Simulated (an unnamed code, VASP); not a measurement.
# SiO2 (Quartz): VASP beside the unnamed code, part 2 of 2

Wanted: the spread between two codes on one cell, functional and k mesh. The cell is taken from a series of runs on this material, whose earlier steps may have relaxed, scaled, displaced or heated it; both programs get it as it stands.

VASP 6.6.1 and the unnamed code.

So far: Starting point; the unnamed code: relaxation of cell and atoms, PBE with D3(BJ); VASP: relaxation of cell and atoms, PBE with D3(BJ).

## 4. Comparison

Known differences besides the potentials themselves: the cutoff is 420 eV in the unnamed code and 600 eV in VASP; the unnamed code adds a Pulay correction to the stress that steers its cell, VASP none. Total energies have different zeros and are not compared.

Compared:

```
                                         quantity  unnamed   VASP  difference
                                      volume (Å³)  113.53  113.17     +0.32 %
edge a after relaxation, in the typed setting (Å)   4.917   4.910     +0.13 %
edge c after relaxation, in the typed setting (Å)   5.423   5.420     +0.05 %
```

## 5. The unnamed code: zone-centre phonons, PBE with D3(BJ)

Second derivatives magnify differences that forces hide, and they need a tight electronic threshold.

The cell is taken from a series of runs on this material, whose earlier steps may have relaxed, scaled, displaced or heated it; both programs get it as it stands.

Contents of input.yaml:

```yaml
crystal:
  lattice:
    - [4.9168190979, 0.0, 0.0]
    - [-2.458409549, 4.2580902446, 0.0]
    - [0.0, 0.0, 5.4231122011]
  atoms:
    - { symbol: Si, position: [0.5337801074, 0.0, 0.3333333333] }
    - { symbol: Si, position: [0.0, 0.5337801074, 0.6666666667] }
    - { symbol: Si, position: [0.4662198926, 0.4662198926, 0.0] }
    - { symbol: O, position: [0.1363890202, 0.4101744265, 0.886739102] }
    - { symbol: O, position: [0.5898255735, 0.7262145937, 0.2200724353] }
    - { symbol: O, position: [0.2737854063, 0.8636109798, 0.5534057686] }
    - { symbol: O, position: [0.4101744265, 0.1363890202, 0.113260898] }
    - { symbol: O, position: [0.7262145937, 0.5898255735, 0.7799275647] }
    - { symbol: O, position: [0.8636109798, 0.2737854063, 0.4465942314] }
kpoints:
  mp_grid: { grid: [6, 6, 4] }
hamiltonian:
  xc: pbe
  dispersion: d3bj
  pseudopotentials: { kind: paw, paw: { folder: soft_1 } }
scf:
  occupations: { method: fixed }
output:
  eigenvalues: true
phonons:
  method: dfpt
  dielectric: true
  rigid_motions: translations
```

On the command line:

```bash
dft run input.yaml --threads 4 --pin off --max-ram 8192MiB --backend cpu --events-out ev --progress --plain --runs-dir out
```

Numbers of over 12 decimals in the logs are rounded to 6 here.

The program printed:

```text
[...]
Crystal: 9 atoms, lattice volume = 113.540 Å³
Basis set: ecut = 420 eV, 2209 PW (Γ), exchange–correlation on 72×72×96 points (8 copies of the dense FFT grid, shifted against one another)
Bands: 33, of which v1, the nominal top of the filled ones, is band 24 counted from 1 (23 counted from 0)
Symmetry: 6 space group operations
k-points: 76 of 144 (irreducible under 1 space group operation, time reversal used)
[...]
ω (cm⁻¹)  modes    IR ((D/Å)²/amu)
[...]
optical modes at Γ + LO–TO along q̂ = [0.0000, 1.0000, 0.0000]:
      ω (cm⁻¹)  modes    IR ((D/Å)²/amu)
[...]
optical modes at Γ + LO–TO along q̂ = [0.0000, 0.0000, 1.0000]:
      ω (cm⁻¹)  modes    IR ((D/Å)²/amu)
[...]
1028.77      2            82.9357
       1047.47      1             0.0000
       1121.90      2             1.3824
       1201.45      1            53.3131
[key lines of the parts left out:]
SCF converged after 9 iterations
Free energy (F): -5323.505479 eV
Fermi energy:    2.490921 eV
```

Run time: 2.7 min. Hardware: 4 threads of Intel Xeon at 2.50GHz (Skylake/Cascade Lake), shared host; peak memory 1.3 GiB.

## 6. VASP: zone-centre phonons, PBE with D3(BJ)

The same cell, functional and mesh now go to VASP, with its own data sets.

Contents of INCAR:

```
SYSTEM = SiO2
PREC = Accurate
ENCUT = 600
EDIFF = 1E-08
NELM = 120
ISMEAR = 0
SIGMA = 0.01
LREAL = .FALSE.
ALGO = Normal
GGA = PE
IVDW = 12
NBANDS = 33
LORBIT = 11
LWAVE = .FALSE.
LCHARG = .FALSE.
ISIF = 2
IBRION = 6
NFREE = 2
POTIM = 0.015
NSW = 1
LASPH = .TRUE.
GGA_COMPAT = .FALSE.
EFERMI = MIDGAP
KPAR = 2
```

Contents of POSCAR:

```
SiO2
1.0
    4.9168190979      0.0000000000      0.0000000000
   -2.4584095490      4.2580902446      0.0000000000
    0.0000000000      0.0000000000      5.4231122011
Si O
3 6
Direct
    0.5337801074      0.0000000000      0.3333333333
    0.0000000000      0.5337801074      0.6666666667
    0.4662198926      0.4662198926      0.0000000000
    0.1363890202      0.4101744265      0.8867391020
    0.5898255735      0.7262145937      0.2200724353
    0.2737854063      0.8636109798      0.5534057686
    0.4101744265      0.1363890202      0.1132608980
    0.7262145937      0.5898255735      0.7799275647
    0.8636109798      0.2737854063      0.4465942314
```

Contents of KPOINTS:

```
Automatic mesh
0
Gamma
6 6 4
0 0 0
```

PAW data sets: Si and O (PBE family, release 64).

On the command line:

```bash
mpirun -np 2 vasp_std
```

The program printed:

```text
[... set-up lines as in an earlier step ...]
 entering main loop
       N       E                     dE             d eps       ncg     rms          rms(c)
DAV:   1     0.305660568948E+03    0.30566E+03   -0.27306E+04  1584   0.151E+03
DAV:   2    -0.596720323544E+02   -0.36533E+03   -0.35373E+03  2069   0.322E+02
DAV:   3    -0.801032177868E+02   -0.20431E+02   -0.20338E+02  2008   0.804E+01
DAV:   4    -0.803361238572E+02   -0.23291E+00   -0.23260E+00  1984   0.964E+00
[...]
DAV:  13    -0.711114959173E+02   -0.13995E-05   -0.11878E-05  1936   0.191E-02    0.376E-03
DAV:  14    -0.711114965262E+02   -0.60894E-06   -0.54441E-07  1992   0.428E-03    0.745E-04
DAV:  15    -0.711114965249E+02    0.13679E-08   -0.33055E-08  1696   0.100E-03
   1 F= -.72394509E+02 E0= -.72394509E+02  d E =0.000000E+00
[... from here on, the cycles between the ionic steps are left out ...]
   2 F= -.72390103E+02 E0= -.72390103E+02  d E =0.000000E+00
   3 F= -.72389609E+02 E0= -.72389609E+02  d E =0.000000E+00
   5 F= -.72389526E+02 E0= -.72389526E+02  d E =0.000000E+00
   6 F= -.72389301E+02 E0= -.72389301E+02  d E =0.000000E+00
   7 F= -.72389301E+02 E0= -.72389301E+02  d E =0.000000E+00
   8 F= -.72390146E+02 E0= -.72390146E+02  d E =0.000000E+00
   9 F= -.72390185E+02 E0= -.72390185E+02  d E =0.000000E+00
  10 F= -.72393761E+02 E0= -.72393761E+02  d E =0.000000E+00
  11 F= -.72393367E+02 E0= -.72393367E+02  d E =0.000000E+00
  12 F= -.72391693E+02 E0= -.72391693E+02  d E =0.000000E+00
  13 F= -.72391840E+02 E0= -.72391840E+02  d E =0.000000E+00
 Finite differences progress:
  Degree of freedom:   6/  6
  Displacement:        2/  2
  Total:              12/ 12
```

Parts of OUTCAR (step 6):

```text
 Edisp (eV)   -1.28307

  FREE ENERGIE OF THE ION-ELECTRON SYSTEM (eV)
  ---------------------------------------------------
  free  energy   TOTEN  =       -72.3918402535 eV

  energy  without entropy=      -72.3918402535  energy(sigma->0) =      -72.39184025

[... 1 part as in an earlier step ...]

[... 1 further part left out ...]
[key lines of the parts left out:]
E-fermi :   3.9945
```

The last energy, forces, stress and levels in OUTCAR belong to the last displaced cell, not to the cell of POSCAR.

Levels, forces or a CONTCAR printed for this step are those of its last displaced cell, not of the structure at rest.

## 7. Side by side

What differs besides the data sets and the points named for the pairs above, as far as they apply: fixed occupations in the unnamed code, narrow Gaussian smearing in VASP; the unnamed code takes the dispersion share of the force constants at frozen C6 weights, VASP differentiates the full forces; VASP uses finite displacements, the unnamed code perturbation theory. Total energies have different zeros and are not compared.

Compared:

```
                    quantity  unnamed   VASP  difference
  optical mode 1 to 2 (cm⁻¹)   127.8   128.3     -0.35 %
       optical mode 3 (cm⁻¹)   219.0   218.8     +0.09 %
  optical mode 4 to 5 (cm⁻¹)   256.0   256.9     -0.35 %
       optical mode 6 (cm⁻¹)   336.1   337.0     -0.27 %
       optical mode 7 (cm⁻¹)   338.1   340.0     -0.54 %
  optical mode 8 to 9 (cm⁻¹)   373.7   374.5     -0.21 %
optical mode 10 to 11 (cm⁻¹)   429.7   431.5     -0.43 %
      optical mode 12 (cm⁻¹)   450.8   450.5     +0.06 %
      optical mode 13 (cm⁻¹)   477.7   478.9     -0.25 %
optical mode 14 to 15 (cm⁻¹)   677.4   677.3     +0.02 %
      optical mode 16 (cm⁻¹)   752.0   753.0     -0.14 %
optical mode 17 to 18 (cm⁻¹)   776.8   775.4     +0.19 %
optical mode 19 to 20 (cm⁻¹)  1028.8  1037.9     -0.88 %
      optical mode 21 (cm⁻¹)  1038.7  1048.0     -0.89 %
      optical mode 22 (cm⁻¹)  1047.5  1056.5     -0.86 %
optical mode 23 to 24 (cm⁻¹)  1121.9  1124.8     -0.25 %
```

Modes are paired by rising frequency, not by their patterns, so a pair may set unlike modes beside each other; they are those without the splitting of longitudinal modes.

## 8. Summary of results

| Property | Result |
| --- | --- |
| difference in volume (relaxation of cell and atoms, PBE with D3(BJ)) | 0.32 % |
| r.m.s. difference of the optical zone-centre modes, each program's sorted by frequency (zone-centre phonons, PBE with D3(BJ)) | 3.9 cm⁻¹ |
| difference in optical mode 21 (zone-centre phonons, PBE with D3(BJ)) | -0.9 % |

What this shows: The difference in volume is 0.32 % (relaxation of cell and atoms, PBE with D3(BJ)), within the 1.2 % picked in this series as the mark of a large difference, as far as the stopping tolerances let one tell. Among the rows given in per cent, the largest difference of the zone-centre phonons, PBE with D3(BJ) pair is in optical mode 21, -0.9 %. How closely two codes agree says nothing of how well the functional describes the real material.

[Lines on the potential files, build, host, timing and source positions are cut from VASP's logs without a mark.]

[Logs are printed without paths, hosts, clocks, repeated set-up lines and the standing remarks that a program may print on its own settings, such as how far it seeks lower states.]

[Hosts, paths, dates, database ids (printed as entryN), source tags and the programs' standing remarks are cut or masked in the printed files.]

[VASP runs that did not converge can be left out without a line of their own.]
